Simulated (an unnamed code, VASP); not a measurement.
## Cr2SbP in two plane-wave programs

Aim: how closely do two programs agree when they are given the same cell, functional and k mesh? The cell is invented: As first built, before any earlier steps moved the atoms: it takes the Cr2SbAs structure with some of its atoms replaced by other elements, volume scaled by an estimate. It may not be a known or stable phase. The cell comes out of the VASP series on this material, whose earlier steps may have relaxed, scaled or displaced it; both programs get it as it stands.

Method: plane waves, with VASP 6.6.1 beside it; relaxation of cell and atoms at r2SCAN with D3(BJ), DFT+U, in the unnamed code.

### Step 1. The starting structure

The structure is hexagonal, space group P-6m2 (No. 187). The conventional cell has a = 3.591 Å, b = 3.591 Å, c = 7.035 Å, α = 90.00°, β = 90.00°, γ = 120.00°. Nearest to Sb lie 6 Cr at 2.90 Å. Nearest to Cr lie 3 P at 2.55 Å and 3 Sb at 2.90 Å. Nearest to P lie 6 Cr at 2.55 Å. As first built, before any earlier steps moved the atoms: sites of the Cr2SbAs structure (space group 187) filled with other elements, volume scaled by an estimate. Farther neighbours are not listed.

### Step 2. The unnamed code: relaxation of cell and atoms, r2SCAN with D3(BJ), DFT+U

The unnamed code runs on its default PAW (the set named soft_2) files.

The relaxed volume is the usual yardstick between codes: its relative difference is about their pressure difference at one cell divided by the bulk modulus.

The input, input.yaml:

```yaml
crystal:
  lattice:
    - [3.5905188203, -3.6e-08, 0.0]
    - [-1.7952589682, 3.1094800316, 0.0]
    - [0.0, 0.0, 7.0353571317]
  atoms:
    - { symbol: Sb, position: [0.0, 0.0, 0.0] }
    - { symbol: Cr, position: [0.66666667, 0.33333333, 0.7115475594], spin: 3.0 }
    - { symbol: Cr, position: [0.66666667, 0.33333333, 0.2884524406], spin: 3.0 }
    - { symbol: P, position: [0.33333333, 0.66666667, 0.5] }
hamiltonian:
  xc: r2scan
  pseudopotentials: { kind: paw }
  dispersion: d3bj
  hubbard: { sites: [{ species: Cr, l: d, u_eff: 6.2 }] }
magnetization:
  spin_polarized: true
kpoints:
  mp_grid: { grid: [7, 7, 3] }
scf:
  occupations: { method: fermi_dirac, width: 0.05 }
relax:
  f_tol: 0.01
  max_steps: 60
  cell: { stress_tol: 0.05 }
output:
  forces: true
  stress: true
  write_density: true
  write_potential: true
  elf: true
  volumetric_format: npy
```

Command:

```bash
dft run input.yaml --threads 4 --pin off --max-ram 9216MiB --backend cpu --events-out ev --progress --plain --runs-dir out
```

Numbers of over 12 decimals in the logs are rounded to 6 here.

What it wrote:

```text
Warning: the atoms were moved onto the symmetric positions of the space group found under crystal.symmetry.tolerance 1.0e-5 (fractional; no operation is sought that the atoms, as they stand in a round, miss by more than twice it, and no atom is moved by as much as it), and the run uses the moved positions. Before a round's move an operation carried an atom to 4.49e-8 Å from where it should land, the largest such dist [...]
Warning: the engine holds no damping parameters fitted to this dispersion correction and functional, so the run takes those fitted to r2scan beside the three-body term, which d3bj leaves out (hamiltonian.dispersion, under Limitations)
Sb: projections on atomic orbitals take those of the free atom [Kr] 4d10 5s2 5p3, of charge +0.00 (hamiltonian.pseudopotentials.projection_atoms); the dataset's partial waves leave at most 3.6e-6 of an orbital's norm unspanned inside its sphere
Cr: projections on atomic orbitals take those of the free atom [Ne] 3s2 3p6 3d5 4s1, of charge +0.00 (hamiltonian.pseudopotentials.projection_atoms); the dataset's partial waves leave at most 7.0e-7 of an orbital's norm unspanned inside its sphere
P: projections on atomic orbitals take those of the free atom [Ne] 3s2 3p3, of charge +0.00 (hamiltonian.pseudopotentials.projection_atoms); the dataset's partial waves leave at most 1.0e-7 of an orbital's norm unspanned inside its sphere
Engine: dft, x86_64-unknown-linux-gnu
Pseudopotentials: kind: paw
Pseudopotential: Sb, paw, valence charge 15, recommended cutoff 500 eV (meta_gga), Sb.paw
Pseudopotential: Cr, paw, valence charge 14, recommended cutoff 500 eV (meta_gga), Cr.paw
Pseudopotential: P, paw, valence charge 5, recommended cutoff 500 eV (meta_gga), P.paw
Functional definition: r2SCAN
  parameter k0 = 0.174
  parameter k1 = 0.065
  parameter a1 = 4.9479
  exchange = r2scan_x(k0 = k0, k1 = k1, a1 = a1)
  correlation = r2scan_c
Crystal: 4 atoms, lattice volume = 78.547 Å³
Basis set: ecut = 500 eV, 2041 PW (Γ), exchange–correlation on 108×108×216 points (64 copies of the dense FFT grid, shifted against one another)
Bands: 33, of which v1, the nominal top of the filled ones, is band 24 counted from 1 (23 counted from 0)
Symmetry: 12 space group operations
Space group: P-6m2 (ITA 187), of the structure as read, at distance tolerance 4.3e-5 Å
Magnetic group: BNS 187.209 (UNI 1439), of the structure as read, at distance tolerance 4.3e-5 Å
k-points: 16 of 147 (time reversal used)
Non-local potential: Sb, projectors of the file, l = 0: 2, l = 1: 2, l = 2: 2, l = 3: 2
Non-local potential: Cr, projectors of the file, l = 0: 3, l = 1: 2, l = 2: 3, l = 3: 1
Non-local potential: P, projectors of the file, l = 0: 2, l = 1: 2, l = 2: 2
PAW form: soft (Blöchl's): semilocal exchange-correlation on the pseudo side does not see the compensation charge
PAW frozen core: Sb, regenerated for the run's functional (the file was generated under x = pbe(κ = 0.804, μ = 0.219515), c = pbe(β = 0.066725))
PAW frozen core: Cr, regenerated for the run's functional (the file was generated under x = pbe(κ = 0.804, μ = 0.219515), c = pbe(β = 0.066725))
PAW frozen core: P, regenerated for the run's functional (the file was generated under x = pbe(κ = 0.804, μ = 0.219515), c = pbe(β = 0.066725))
PAW one-centre angular grid: Sb, 590 points (default); XC on 160 Gauss nodes
PAW one-centre angular grid: Cr, 590 points (default); XC on 160 Gauss nodes
PAW one-centre angular grid: P, 302 points (default); XC on 160 Gauss nodes
Initial density: superposition of atomic densities (chi_scale 0.1, normalization cell)
Starting moments: Σ|m| = 6 μB on 2 of 4 sites
Initial wavefunctions: pseudopotential atomic-orbital guess
Functional: x = r2scan, c = r2scan; τ floored in thin density (d = 2e-4 eV/Å³)
SCF iter   1: F=—  HF=-14019.358075 eV  |F-HF|=—  |Δ(HF+E_count)|=         —  Δρ=8.56e-2 (↑1.86e-2 ↓8.56e-2)  dr2=8.44e0  dr2_τ=7.91e-2  dr2_m=1.39e0  M=7.267 μB ∫|m|=8.034 μB  β_m=1.00  ethr=3.10e-3  ⟨swp⟩=6.4  Hψ=4429  notcnv=0
preconditioner: auto → Kerker (q_TF=auto, 2.513 Å⁻¹)  [metal: Δε(μ)=0.092 eV  Ē_g=8.657 eV  σ=0.050 eV  W_gap=0.41  n_scr=22 (ndim 8)  ℏωp=19.7 eV  f_vac=0.000  D(μ)=2.04/eV (n_scr^D=10)]
spin=Collinear: Kerker preconditioning applied to the charge; magnetization (m = ρ↑ − ρ↓) channel mixes plain (no charge-response kernel on spin).
SCF iter   2: F=—  HF=-14019.418602 eV  |F-HF|=—  |Δ(HF+E_count)|=   6.05e-2  Δρ=3.35e-2 (↑1.71e-2 ↓3.35e-2)  dr2=1.78e0  dr2_τ=1.29e-2  dr2_m=3.28e-1  M=7.306 μB ∫|m|=8.909 μB  β_m=1.00  ethr=3.10e-3  ⟨swp⟩=3.1  Hψ=2264  notcnv=0  defer=29  κ⁻¹=1.0e0(r=1)
SCF iter   3: F=—  HF=-14019.769174 eV  |F-HF|=—  |Δ(HF+E_count)|=   3.51e-1  Δρ=1.50e-2 (↑1.50e-2 ↓1.24e-2)  dr2=6.07e-1  dr2_τ=5.24e-3  dr2_m=7.05e-2  M=7.306 μB ∫|m|=9.330 μB  β_m=1.00  ethr=3.10e-3  ⟨swp⟩=2.0  Hψ=1424  notcnv=0  defer=33  κ⁻¹=1.4e-2(r=2)
SCF iter   4: F=—  HF=-14020.096630 eV  |F-HF|=—  |Δ(HF+E_count)|=   3.27e-1  Δρ=3.63e-3 (↑3.63e-3 ↓3.63e-3)  dr2=4.97e-2  dr2_τ=1.18e-3  dr2_m=4.07e-3  M=7.306 μB ∫|m|=9.447 μB  β_m=1.00  ethr=1.26e-3  ⟨swp⟩=3.6  Hψ=2040  notcnv=0  defer=36  κ⁻¹=1.7e-4(r=3)
[...]
SCF iter  12: F=-14020.819412 eV  HF=-14020.819435 eV  |F-HF|=2.26e-5  |Δ(HF+E_count)|=   7.38e-5  Δρ=9.69e-5 (↑9.69e-5 ↓9.33e-5)  dr2=7.82e-5  dr2_τ=3.69e-7  dr2_m=4.27e-7  M=7.330 μB ∫|m|=10.029 μB  β_m=1.20  ethr=7.53e-7  ⟨swp⟩=2.0  Hψ=1305  notcnv=0  defer=67  κ⁻¹=8.8e-4(r=5)
SCF iter  13: F=-14020.819443 eV  HF=-14020.819453 eV  |F-HF|=9.75e-6  |Δ(HF+E_count)|=   1.83e-5  Δρ=9.12e-5 (↑9.12e-5 ↓6.51e-5)  dr2=2.65e-5  dr2_τ=3.30e-7  dr2_m=1.30e-6  M=7.329 μB ∫|m|=10.028 μB  β_m=1.20  ethr=1.63e-7  ⟨swp⟩=2.1  Hψ=1328  notcnv=0  defer=67  κ⁻¹=2.9e-4(r=6)
SCF iter  14: F=-14020.819456 eV  HF=-14020.819455 eV  |F-HF|=4.18e-7  |Δ(HF+E_count)|=   1.85e-6  Δρ=3.79e-5 (↑3.79e-5 ↓3.59e-5)  dr2=4.44e-6  dr2_τ=8.86e-8  dr2_m=7.91e-8  M=7.330 μB ∫|m|=10.026 μB  β_m=1.20  ethr=5.53e-8  ⟨swp⟩=2.2  Hψ=1365  notcnv=0  defer=67  κ⁻¹=7.1e-5(r=7)
SCF iter  15: F=-14020.819457 eV  HF=-14020.819456 eV  |F-HF|=6.56e-7  |Δ(HF+E_count)|=   8.27e-7  Δρ=2.62e-5 (↑2.62e-5 ↓1.92e-5)  dr2=1.77e-6  dr2_τ=2.56e-8  dr2_m=3.19e-8  M=7.330 μB ∫|m|=10.026 μB  β_m=1.20  ethr=9.26e-9  ⟨swp⟩=2.0  Hψ=1313  notcnv=0  defer=67  κ⁻¹=3.7e-5(r=8)
SCF iter  16: F=-14020.819457 eV  HF=-14020.819457 eV  |F-HF|=1.38e-7  |Δ(HF+E_count)|=   1.01e-6  Δρ=1.69e-5 (↑1.69e-5 ↓8.74e-6)  dr2=3.47e-7  dr2_τ=9.79e-9  dr2_m=3.90e-8  M=7.330 μB ∫|m|=10.027 μB  β_m=1.20  ethr=3.69e-9  ⟨swp⟩=2.0  Hψ=1532  notcnv=0  defer=67  κ⁻¹=9.6e-6(r=8)
SCF iter  17: F=-14020.819457 eV  HF=-14020.819457 eV  |F-HF|=1.83e-8  |Δ(HF+E_count)|=   2.02e-7  Δρ=8.97e-6 (↑8.97e-6 ↓6.02e-6)  dr2=1.23e-7  dr2_τ=3.51e-9  dr2_m=4.44e-9  M=7.330 μB ∫|m|=10.027 μB  β_m=1.20  ethr=7.23e-10  ⟨swp⟩=2.0  Hψ=1378  notcnv=0  defer=67  κ⁻¹=9.7e-6(r=8)
SCF iter  18: F=-14020.819457 eV  HF=-14020.819457 eV  |F-HF|=1.16e-8  |Δ(HF+E_count)|=   1.23e-9  Δρ=2.90e-6 (↑2.90e-6 ↓2.88e-6)  dr2=1.92e-8  dr2_τ=7.16e-10  dr2_m=6.16e-10  M=7.330 μB ∫|m|=10.027 μB  ethr=2.08e-10  ⟨swp⟩=2.5  Hψ=1977  notcnv=0
SCF 1 converged in 18 iterations: F = -14020.819457 eV  dr2 = 1.92e-8
a single-point calculation of the run's input, under the relaxation's own `scf.mixing.negative_modes` where the relaxation goes by `scf.lower_state_search: light` itself or types `scf.max_iter`, was made at the relaxed geometry, from the atoms, in 18 SCF iterations in all. It converged +0.0 meV from the relaxation's final energy, with moments (-0.32, 3.86, 3.86, -0.70 Bohr magnetons, atom by atom), which does not count as lower, and the relaxation's result stands. No further magnetic order was relaxed to its end, and one can end lower (see `relax.adjacent_minimum`). Of the state that the single point found these notices stand: [rest of the remark cut]
SCF converged after 10 iterations
Stability not checked: this state was not tested for a lower state beside it, because the mixer in use, unlike msr1, does not test its closes by its own steps (another_mixer; see scf.mixing.algorithm and scf.lower_state_search)
Magnetization: 7.3295 μB (27.6648 up, 20.3352 down)
Absolute magnetization: 10.0303 μB (∫|ρ↑−ρ↓|, with the PAW one-centre terms)
Spin contamination: 1.3017 ħ² per cell (⟨S²⟩ above its minimum at these occupations)
Per-site moments (μB) at R_I (Å): [(-0.324797, 1.249117), (3.863351, 1.053662), (3.863351, 1.053662), (-0.701939, 1.053662)]
Free energy (F): -14020.819457 eV
Harris-Foulkes:  -14020.819457 eV  (|F-HF|=6.55e-11)
Internal energy: -14020.809372 eV  (E = F + TS)
E sigma→0 (E₀):  -14020.814415 eV
Entropy (-TS):   -0.010085 eV (-2.521 meV/atom)
Fermi energy:    10.082128 eV
--- Per-component energies (eV) ---
  E_band       = -700.346467
  E_kinetic    = 965.091133
  E_local      = -5122.388589  (includes V_loc(G=0)·N_el)
  E_nonlocal   = 574.086448
  E_hartree    = 2234.181520
  E_xc         = -456.705718
  E_vxc        = -562.365387  (∫ρ·V_xc dr)
  E_hubbard    = 3.163308  (on-site DFT+U / exact-exchange correction)
  E_vhub       = -24.088414  (the Hubbard potential's part of the band-sum identity)
  E_paw        = -7599.927017  (= ΣΔE_a)
  E_vpaw       = -1034.502124  (= ΣTr[D̂ρ^β])
  E_aug_tail   = 0.000464  (compensation charges beyond the density's cutoff)
  E_vtau       = 35.457146  (kinetic-family band-sum trace: ∫τ·v_τ [+ j·A + Jᵃ·Aᵃ] dr)
  E_ewald      = -4617.231888
  E_disp       = -0.949574  (pairwise vdW)
  E_core_change = -0.129460  (= ΣΔE_core)
  E_smearing   = -0.010085  (= −TS)
  E_closure    = 0.000000  (closes the sum)
  Σ components = -14020.819457   (vs F -14020.819457, Δ=0.00e0)
--- Forces (eV/Å), atoms counted from 1 ---
  atom   1  Sb    -0.00000000    -0.00000000    -0.00000000
  atom   2  Cr    -0.00000000    -0.00000000     0.00078107
  atom   3  Cr    -0.00000000    -0.00000000    -0.00078107
  atom   4  P     -0.00000000    -0.00000000     0.00000000
  max |Σ_I F_I| component: 1.12e-16 eV/Å
--- Stress (GPa, compression-positive) ---
       -0.031887       0.000000       0.000000
        0.000000      -0.031887       0.000000
        0.000000       0.000000      -0.015783
  P = ⅓ Tr σ = -0.0265 GPa (-0.265 kbar)
--- Band table (eV; the first three rows and the last of 32) ---
  k-point 0 ↑: bands = [... 20 lower, 6.3593, 6.5799, 6.5799, 6.8330, 7.5126, 7.5126, 10.3864, 13.0407, ... 5 higher]
  k-point 1 ↑: bands = [... 20 lower, 6.3357, 6.6217, 6.6217, 6.7164, 7.4361, 7.4361, 9.3783, 13.2677, ... 5 higher]
  k-point 2 ↑: bands = [... 20 lower, 6.4876, 6.5190, 6.6176, 6.7187, 7.4726, 7.4959, 10.8427, 11.4577, ... 5 higher]
  k-point 15 ↓: bands = [... 20 lower, 8.9044, 14.1116, 14.6241, 15.2958, 16.3965, 16.7071, 16.9830, 17.5232, ... 5 higher]
--- Relaxed structure (5 steps of the walk, 5 accepted, 1 SCFs on fresh bases) ---
  F+E_penalty+E_count = -14020.81945715 eV   max|allowed force component| = 7.811e-4 eV/Å   (the final SCF, on the basis selected at the relaxed cell)
  cell:  # Å, volume = 82.2131 Å³
    - [3.566231, -2.7131218653852036e-7, 3.601665215334694e-18]
    - [-1.783115, 3.088447, -1.8008323703694807e-18]
    - [7.057198236276638e-18, 0, 7.464341]
  atoms:
    - { symbol: Sb, position: [1.8503717111551795e-17, -9.25185850407711e-18, -6.154673238766601e-19] }
    - { symbol: Cr, position: [0.666667, 0.333333, 0.702524] }
    - { symbol: Cr, position: [0.666667, 0.333333, 0.297476] }
    - { symbol: P, position: [0.333333, 0.666667, 0.5] }
```

It took 40 s on 4 threads of Intel Xeon Platinum 8375C at 2.90GHz (Ice Lake), shared host; peak memory 0.76 GiB.

[end of part 1 of 2]

[Lines on the potential files, build, host, timing and source positions are cut from VASP's logs without a mark.]

[Logs are printed without paths, hosts, clocks, repeated set-up lines and the standing remarks that a program may print on its own settings, such as how far it seeks lower states.]

[Hosts, paths, dates, database ids (printed as entryN), source tags and the programs' standing remarks are cut or masked in the printed files.]
